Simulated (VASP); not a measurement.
# Li (Fm-3m) in VASP: settings compared, part 2 of 2

VASP 6.6.1.

### 4 Single point, PBE (volume scaled by 0.96)

INCAR reads:

```
PREC = Accurate ; ENCUT = 520
EDIFF = 1E-7 ; ISMEAR = -1
SIGMA = 0.05 ; LREAL = False
LASPH = True ; NELM = 60
ALGO = Normal ; ISIF = 2
LWAVE = False ; LCHARG = False
GGA = PE ; NBANDS = 8
```

KPOINTS reads:

```
Automatic mesh
0
Gamma
  10 10 10
```

POSCAR reads:

```
Li
1.0
    0.0000000000      2.1722395951      2.1722395951
    2.1722395951      0.0000000000      2.1722395951
    2.1722395951      2.1722395951      0.0000000000
Li
1
Direct
    0.0000000000      0.0000000000      0.0000000000
```

Potentials or basis: VASP PAW PBE potentials, release 64 (Li_sv).

The run is started by

```bash
cat potpaw_PBE.64/Li_sv/POTCAR > POTCAR
mpirun -np 1 vasp_std > vasp.out
```

OUTCAR:

```text
PREC = Accurate
   ENCUT = 520
   EDIFF = 1E-7
   ISMEAR = -1
   LREAL = False
   LASPH = True
   NELM = 60
   ISIF = 2
   GGA = PE

 ion  position               nearest neighbor table
   1  0.000  0.000  0.000-

  LATTYP: Found a face centered cubic cell.
 ALAT       =     4.3444791902

  Lattice vectors:

 A1 = (   0.0000000000,   2.1722395951,   2.1722395951)
 A2 = (   2.1722395951,   0.0000000000,   2.1722395951)
 A3 = (   2.1722395951,   2.1722395951,   0.0000000000)

Analysis of symmetry for initial positions (statically):
=====================================================================
 Subroutine PRICEL returns:
 Original cell was already a primitive cell.

 Routine SETGRP: Setting up the symmetry group for a
 face centered cubic supercell.

 Subroutine GETGRP returns: Found 48 space group operations
 (whereof 48 operations were pure point group operations)
 out of a pool of 48 trial point group operations.

The static configuration has the point symmetry O_h .

Analysis of symmetry for dynamics (positions and initial velocities):
=====================================================================
 Subroutine PRICEL returns:
 Original cell was already a primitive cell.

 Routine SETGRP: Setting up the symmetry group for a
 face centered cubic supercell.

 Subroutine GETGRP returns: Found 48 space group operations
 (whereof 48 operations were pure point group operations)
 out of a pool of 48 trial point group operations.

The dynamic configuration has the point symmetry O_h .

 Subroutine INISYM returns: Found 48 space group operations
 (whereof 48 operations are pure point group operations),
 and found     1 'primitive' translations

----------------------------------------------------------------------------------------

                                     Primitive cell

  volume of cell :      20.5000
[... 101 lines left out ...]
   EFERMI =   0.00;   METHOD = LEGACY
   ISMEAR =    -1;   SIGMA  =   0.05  broadening in eV -4-tet -1-fermi 0-gaus
   EFERMI_NEDOS =   21; number of points for ismear=-14 and -15
   IALGO  =     38    algorithm
   IMIX   =      4    mixing-type and parameters
     AMIX     =   0.40;   BMIX     =  1.00
     AMIX_MAG =   1.60;   BMIX_MAG =  1.00
  volume/ion in A,a.u.               =      20.50       138.34
  Fermi-wavevector in a.u.,A,eV,Ry     =   0.862709  1.630283 10.126358  0.744266
  Thomas-Fermi vector in A             =   1.980551
   LORBIT       =      0    0 simple, 1 ext, 2 COOP (PROOUT), +10 PAW based schemes
   GGA     = PE    functional components
   LHFCALC =     F    Hartree Fock is set to
   AEXX    =    0.0000 exact exchange contribution
   IVDW    =     0    specifies the selected vdW correction
   LEPSILON=     F    determine dielectric tensor
   LRPA    =     F    only Hartree local field effects (RPA)
 non-spin polarized calculation
  energy-cutoff  :      520.00
  volume of cell :       20.50
 maximum number of plane-waves:       568
   NGX = 11   NGY = 11   NGZ = 11

 number of electron       2.9999997 magnetization

 Free energy of the ion-electron system (eV)
  ---------------------------------------------------
  ext. energy  EPLUGINS =         0.00000000
  ---------------------------------------------------
  free energy    TOTEN  =        -1.90775968 eV

  energy without entropy =       -1.90321458  energy(sigma->0) =       -1.90548713

 E-fermi :   0.5349     XC(G=0):  -7.0168

 val. band max:        0.3528070847   @ k =  -0.4000   0.1000   0.0000
 cond. band min:       0.5723844869   @ k =   0.5000   0.3000   0.1000
 fundamental gap:      0.2195774021
 Fermi energy:         0.5348941994

 k-point     1 :       0.0000    0.0000    0.0000
  band No.  band energies     occupation
      1     -45.9539      2.00000
      2      -2.9521      2.00000
      3      14.8297      0.00000
      4      14.8298      0.00000
      5      14.8298      0.00000
      6      18.6970      0.00000
      7      18.6970      0.00000
      8      18.6970      0.00000
[... 243 lines left out ...]
 k-point    24 :       0.4000    0.3000    0.0000
  band No.  band energies     occupation
      1     -45.9357      2.00000
      2       0.1050      1.99963
      3       7.9358      0.00000
      4       9.1671      0.00000
      5       9.7819      0.00000
      6      13.2026      0.00000
      7      15.9303      0.00000
      8      25.6597      0.00000

 [... further k-points ...]
[... 5 lines left out ...]
  --------------------------------------------------------------------------------------
  -------------------------------------------------------------------------------------
  Total       -0.0309209     -0.0309209     -0.0309209      0.0000000      0.0000000     -0.0000000
  in kB       -2.4166233     -2.4166233     -2.4166233      0.0000000      0.0000000     -0.0000000
  external PRESSURE =      -2.4166233 kB  Pullay stress =       0.0000000 kB

 VOLUME and BASIS-vectors are now :
 -----------------------------------------------------------------------------
  energy-cutoff  :      520.00
  volume of cell :       20.50
      direct lattice vectors                 reciprocal lattice vectors
     0.000000000  2.172239595  2.172239595    -0.230177187  0.230177187  0.230177187
     2.172239595  0.000000000  2.172239595     0.230177187 -0.230177187  0.230177187
     2.172239595  2.172239595  0.000000000     0.230177187  0.230177187 -0.230177187

 POSITION                                       TOTAL-FORCE (eV/Angst)
 -----------------------------------------------------------------------------------
      0.00000      0.00000      0.00000        -0.000000     -0.000000      0.000000
 -----------------------------------------------------------------------------------
    total drift:                                0.000000      0.000000     -0.000000

  FREE ENERGIE OF THE ION-ELECTRON SYSTEM (eV)
  ---------------------------------------------------
  free  energy   TOTEN  =        -1.9077596759 eV

  energy  without entropy=       -1.9032145764  energy(sigma->0) =       -1.90548713
```

stdout:

```text
POSCAR found type information on POSCAR Li
 POSCAR found :  1 types and       1 ions
 scaLAPACK will be used
 LDA part: xc-table for (Slater+PW92), standard interpolation
 POSCAR, INCAR and KPOINTS ok, starting setup
 FFT: planning ... GRIDC
 FFT: planning ... GRID_SOFT
 FFT: planning ... GRID
 WAVECAR not read
 entering main loop
```

Wall time 3.3 s (1 thread of Intel Xeon Platinum 8488C (Sapphire Rapids), shared host); peak memory 0.13 GiB.

What came out:

- Free energy: -1.9078 eV
- Band gap on the k mesh: none (metal or under the smearing width)

Caveat: the cutoff is under 1.25 times the usual one of these potentials, so pressure, stress and relaxed cells hold a basis-set (Pulay) error.

### 5 Single point, PBE (volume scaled by 1.02)

INCAR reads:

```
SYSTEM = Li
PREC     = Accurate       ! precision mode
ENCUT    = 520            ! plane-wave cutoff, eV
EDIFF    = 1E-6           ! SCF threshold, eV
ISMEAR   = -1             ! smearing method
SIGMA    = 0.05           ! smearing width, eV
LREAL    = .False.        ! projectors in reciprocal space
LASPH    = .True.         ! aspherical terms in the spheres
NELM     = 80             ! most SCF steps
ALGO     = Normal         ! electronic algorithm
ISIF     = 2              ! what is computed and relaxed
LWAVE    = .False.        ! write WAVECAR
LCHARG   = .False.        ! write CHGCAR
GGA      = PE             ! functional
NBANDS   = 8              ! bands
```

KPOINTS reads:

```
regular mesh
0
Gamma
  10 10 10
  0 0 0
```

POSCAR reads:

```
Li
1.0
    0.0000000000      2.2165832065      2.2165832065
    2.2165832065      0.0000000000      2.2165832065
    2.2165832065      2.2165832065      0.0000000000
Li
1
Direct
    0.0000000000      0.0000000000      0.0000000000
```

Potentials or basis: VASP PAW PBE potentials, release 64 (Li_sv).

The run is started by

```bash
cat potpaw_PBE.64/Li_sv/POTCAR > POTCAR
mpirun -np 1 vasp_std > vasp.out
```

OUTCAR:

```text
SYSTEM = Li
   PREC = Accurate
   ENCUT = 520
   EDIFF = 1E-6
   ISMEAR = -1
   LREAL = .False.
   LASPH = .True.
   NELM = 80
   ISIF = 2
   GGA = PE

 ion  position               nearest neighbor table
   1  0.000  0.000  0.000-

  LATTYP: Found a face centered cubic cell.
 ALAT       =     4.4331664130

  Lattice vectors:

 A1 = (   0.0000000000,   2.2165832065,   2.2165832065)
 A2 = (   2.2165832065,   0.0000000000,   2.2165832065)
 A3 = (   2.2165832065,   2.2165832065,   0.0000000000)

Analysis of symmetry for initial positions (statically):
=====================================================================
 Subroutine PRICEL returns:
 Original cell was already a primitive cell.

 Routine SETGRP: Setting up the symmetry group for a
 face centered cubic supercell.

 Subroutine GETGRP returns: Found 48 space group operations
 (whereof 48 operations were pure point group operations)
 out of a pool of 48 trial point group operations.

The static configuration has the point symmetry O_h .

Analysis of symmetry for dynamics (positions and initial velocities):
=====================================================================
 Subroutine PRICEL returns:
 Original cell was already a primitive cell.

 Routine SETGRP: Setting up the symmetry group for a
 face centered cubic supercell.

 Subroutine GETGRP returns: Found 48 space group operations
 (whereof 48 operations were pure point group operations)
 out of a pool of 48 trial point group operations.

The dynamic configuration has the point symmetry O_h .

 Subroutine INISYM returns: Found 48 space group operations
 (whereof 48 operations are pure point group operations),
 and found     1 'primitive' translations

----------------------------------------------------------------------------------------

                                     Primitive cell

  volume of cell :      21.7812

[... 101 lines left out ...]
   ISMEAR =    -1;   SIGMA  =   0.05  broadening in eV -4-tet -1-fermi 0-gaus
   EFERMI_NEDOS =   21; number of points for ismear=-14 and -15
   IALGO  =     38    algorithm
   IMIX   =      4    mixing-type and parameters
     AMIX     =   0.40;   BMIX     =  1.00
     AMIX_MAG =   1.60;   BMIX_MAG =  1.00
  volume/ion in A,a.u.               =      21.78       146.99
  Fermi-wavevector in a.u.,A,eV,Ry     =   0.845450  1.597669  9.725248  0.714786
  Thomas-Fermi vector in A             =   1.960640
   LORBIT       =      0    0 simple, 1 ext, 2 COOP (PROOUT), +10 PAW based schemes
   GGA     = PE    functional components
   LHFCALC =     F    Hartree Fock is set to
   AEXX    =    0.0000 exact exchange contribution
   IVDW    =     0    specifies the selected vdW correction
   LEPSILON=     F    determine dielectric tensor
   LRPA    =     F    only Hartree local field effects (RPA)
 non-spin polarized calculation
  energy-cutoff  :      520.00
  volume of cell :       21.78
 maximum number of plane-waves:       600
   NGX = 11   NGY = 11   NGZ = 11

 number of electron       3.0000009 magnetization

 Free energy of the ion-electron system (eV)
  ---------------------------------------------------
  ext. energy  EPLUGINS =         0.00000000
  ---------------------------------------------------
  free energy    TOTEN  =        -1.90368497 eV

  energy without entropy =       -1.89909823  energy(sigma->0) =       -1.90139160

 E-fermi :   0.3695     XC(G=0):  -6.8715

 val. band max:        0.2041566105   @ k =  -0.4000   0.1000   0.0000
 cond. band min:       0.4013922800   @ k =   0.5000   0.3000   0.1000
 fundamental gap:      0.1972356695
 Fermi energy:         0.3695078196

 k-point     1 :       0.0000    0.0000    0.0000
  band No.  band energies     occupation
      1     -46.2203      2.00000
      2      -3.0345      2.00000
      3      14.0665      0.00000
      4      14.0666      0.00000
      5      14.0666      0.00000
      6      17.8448      0.00000
      7      17.8448      0.00000
      8      17.8448      0.00000
[... 243 lines left out ...]
 k-point    24 :       0.4000    0.3000    0.0000
  band No.  band energies     occupation
      1     -46.2061      2.00000
      2      -0.0550      1.99959
      3       7.4949      0.00000
      4       8.6432      0.00000
      5       9.2505      0.00000
      6      12.5456      0.00000
      7      15.0614      0.00000
      8      24.5025      0.00000

 [... further k-points ...]
[... 5 lines left out ...]
  --------------------------------------------------------------------------------------
  -------------------------------------------------------------------------------------
  Total       -0.1302338     -0.1302338     -0.1302338     -0.0000000      0.0000000     -0.0000000
  in kB       -9.5797083     -9.5797083     -9.5797083     -0.0000000      0.0000000     -0.0000000
  external PRESSURE =      -9.5797083 kB  Pullay stress =       0.0000000 kB

 VOLUME and BASIS-vectors are now :
 -----------------------------------------------------------------------------
  energy-cutoff  :      520.00
  volume of cell :       21.78
      direct lattice vectors                 reciprocal lattice vectors
     0.000000000  2.216583207  2.216583207    -0.225572403  0.225572403  0.225572403
     2.216583207  0.000000000  2.216583207     0.225572403 -0.225572403  0.225572403
     2.216583207  2.216583207  0.000000000     0.225572403  0.225572403 -0.225572403

 POSITION                                       TOTAL-FORCE (eV/Angst)
 -----------------------------------------------------------------------------------
      0.00000      0.00000      0.00000         0.000000     -0.000000      0.000000
 -----------------------------------------------------------------------------------
    total drift:                               -0.000000      0.000000     -0.000000

  FREE ENERGIE OF THE ION-ELECTRON SYSTEM (eV)
  ---------------------------------------------------
  free  energy   TOTEN  =        -1.9036849689 eV

  energy  without entropy=       -1.8990982314  energy(sigma->0) =       -1.90139160
```

OSZICAR:

```text
N       E                     dE             d eps       ncg     rms          rms(c)
DAV:   1    -0.999063237462E-01   -0.99906E-01   -0.66503E+02   752   0.246E+02
DAV:   2    -0.188498775209E+01   -0.17851E+01   -0.17846E+01  1112   0.350E+01
DAV:   3    -0.190518376812E+01   -0.20196E-01   -0.20175E-01   872   0.308E+00
DAV:   4    -0.190547508448E+01   -0.29132E-03   -0.29131E-03  1168   0.294E-01
DAV:   5    -0.190547539623E+01   -0.31174E-06   -0.31174E-06   952   0.955E-03    0.259E-01
DAV:   6    -0.190427525183E+01    0.12001E-02   -0.27431E-04  1232   0.701E-02    0.147E-01
DAV:   7    -0.190368523728E+01    0.59001E-03   -0.65337E-04  1232   0.104E-01    0.275E-02
DAV:   8    -0.190368496889E+01    0.26839E-06   -0.73795E-06   864   0.189E-02
   1 F= -.19036850E+01 E0= -.19013916E+01  d E =-.458674E-02
```

Run time: 2.7 s. Hardware: 1 thread of Intel Xeon Platinum 8488C (Sapphire Rapids), shared host; peak memory 0.13 GiB.

Results:

```
Free energy            : -1.9037 eV
Band gap on the k mesh : none (metal or under the smearing width)
```

Levels at points of the mesh, in eV from the Fermi level:
```csv
k point,band 1,band 2,band 3,band 4,band 5,band 6
"(0.00, 0.00, 0.00)",-46.59,-3.40,13.70,13.70,13.70,17.48
"(0.50, 0.00, 0.00)",-46.58,0.07,2.76,12.07,12.07,15.90
"(0.50, 0.50, 0.00)",-46.57,1.54,4.52,8.10,8.10,10.23
```

Caveat: the cutoff is under 1.25 times the usual one of these potentials, so pressure, stress and relaxed cells hold a basis-set (Pulay) error.

### 6 The runs side by side

| level | cell | smearing | gap on the mesh (eV) |
| --- | --- | --- | --- |
| PBE exchange alone | as given | methfessel-paxton 0.025 eV | none |
| PBE | volume scaled by 0.94 | fermi-dirac 0.05 eV | none |
| PBE | volume scaled by 0.96 | fermi-dirac 0.05 eV | none |
| PBE | volume scaled by 1.02 | fermi-dirac 0.05 eV | none |

Alike in all rows: task single point; potentials or basis VASP PAW PBE potentials, release 64 (Li_sv); no spin polarisation; k mesh 10 × 10 × 10; cutoff (eV) 520.

Caveats: the cutoff is under 1.25 times the usual one of these potentials, so pressure, stress and relaxed cells hold a basis-set (Pulay) error.

Total energies depend on the potentials used, so only differences within one code and one set of settings carry meaning.
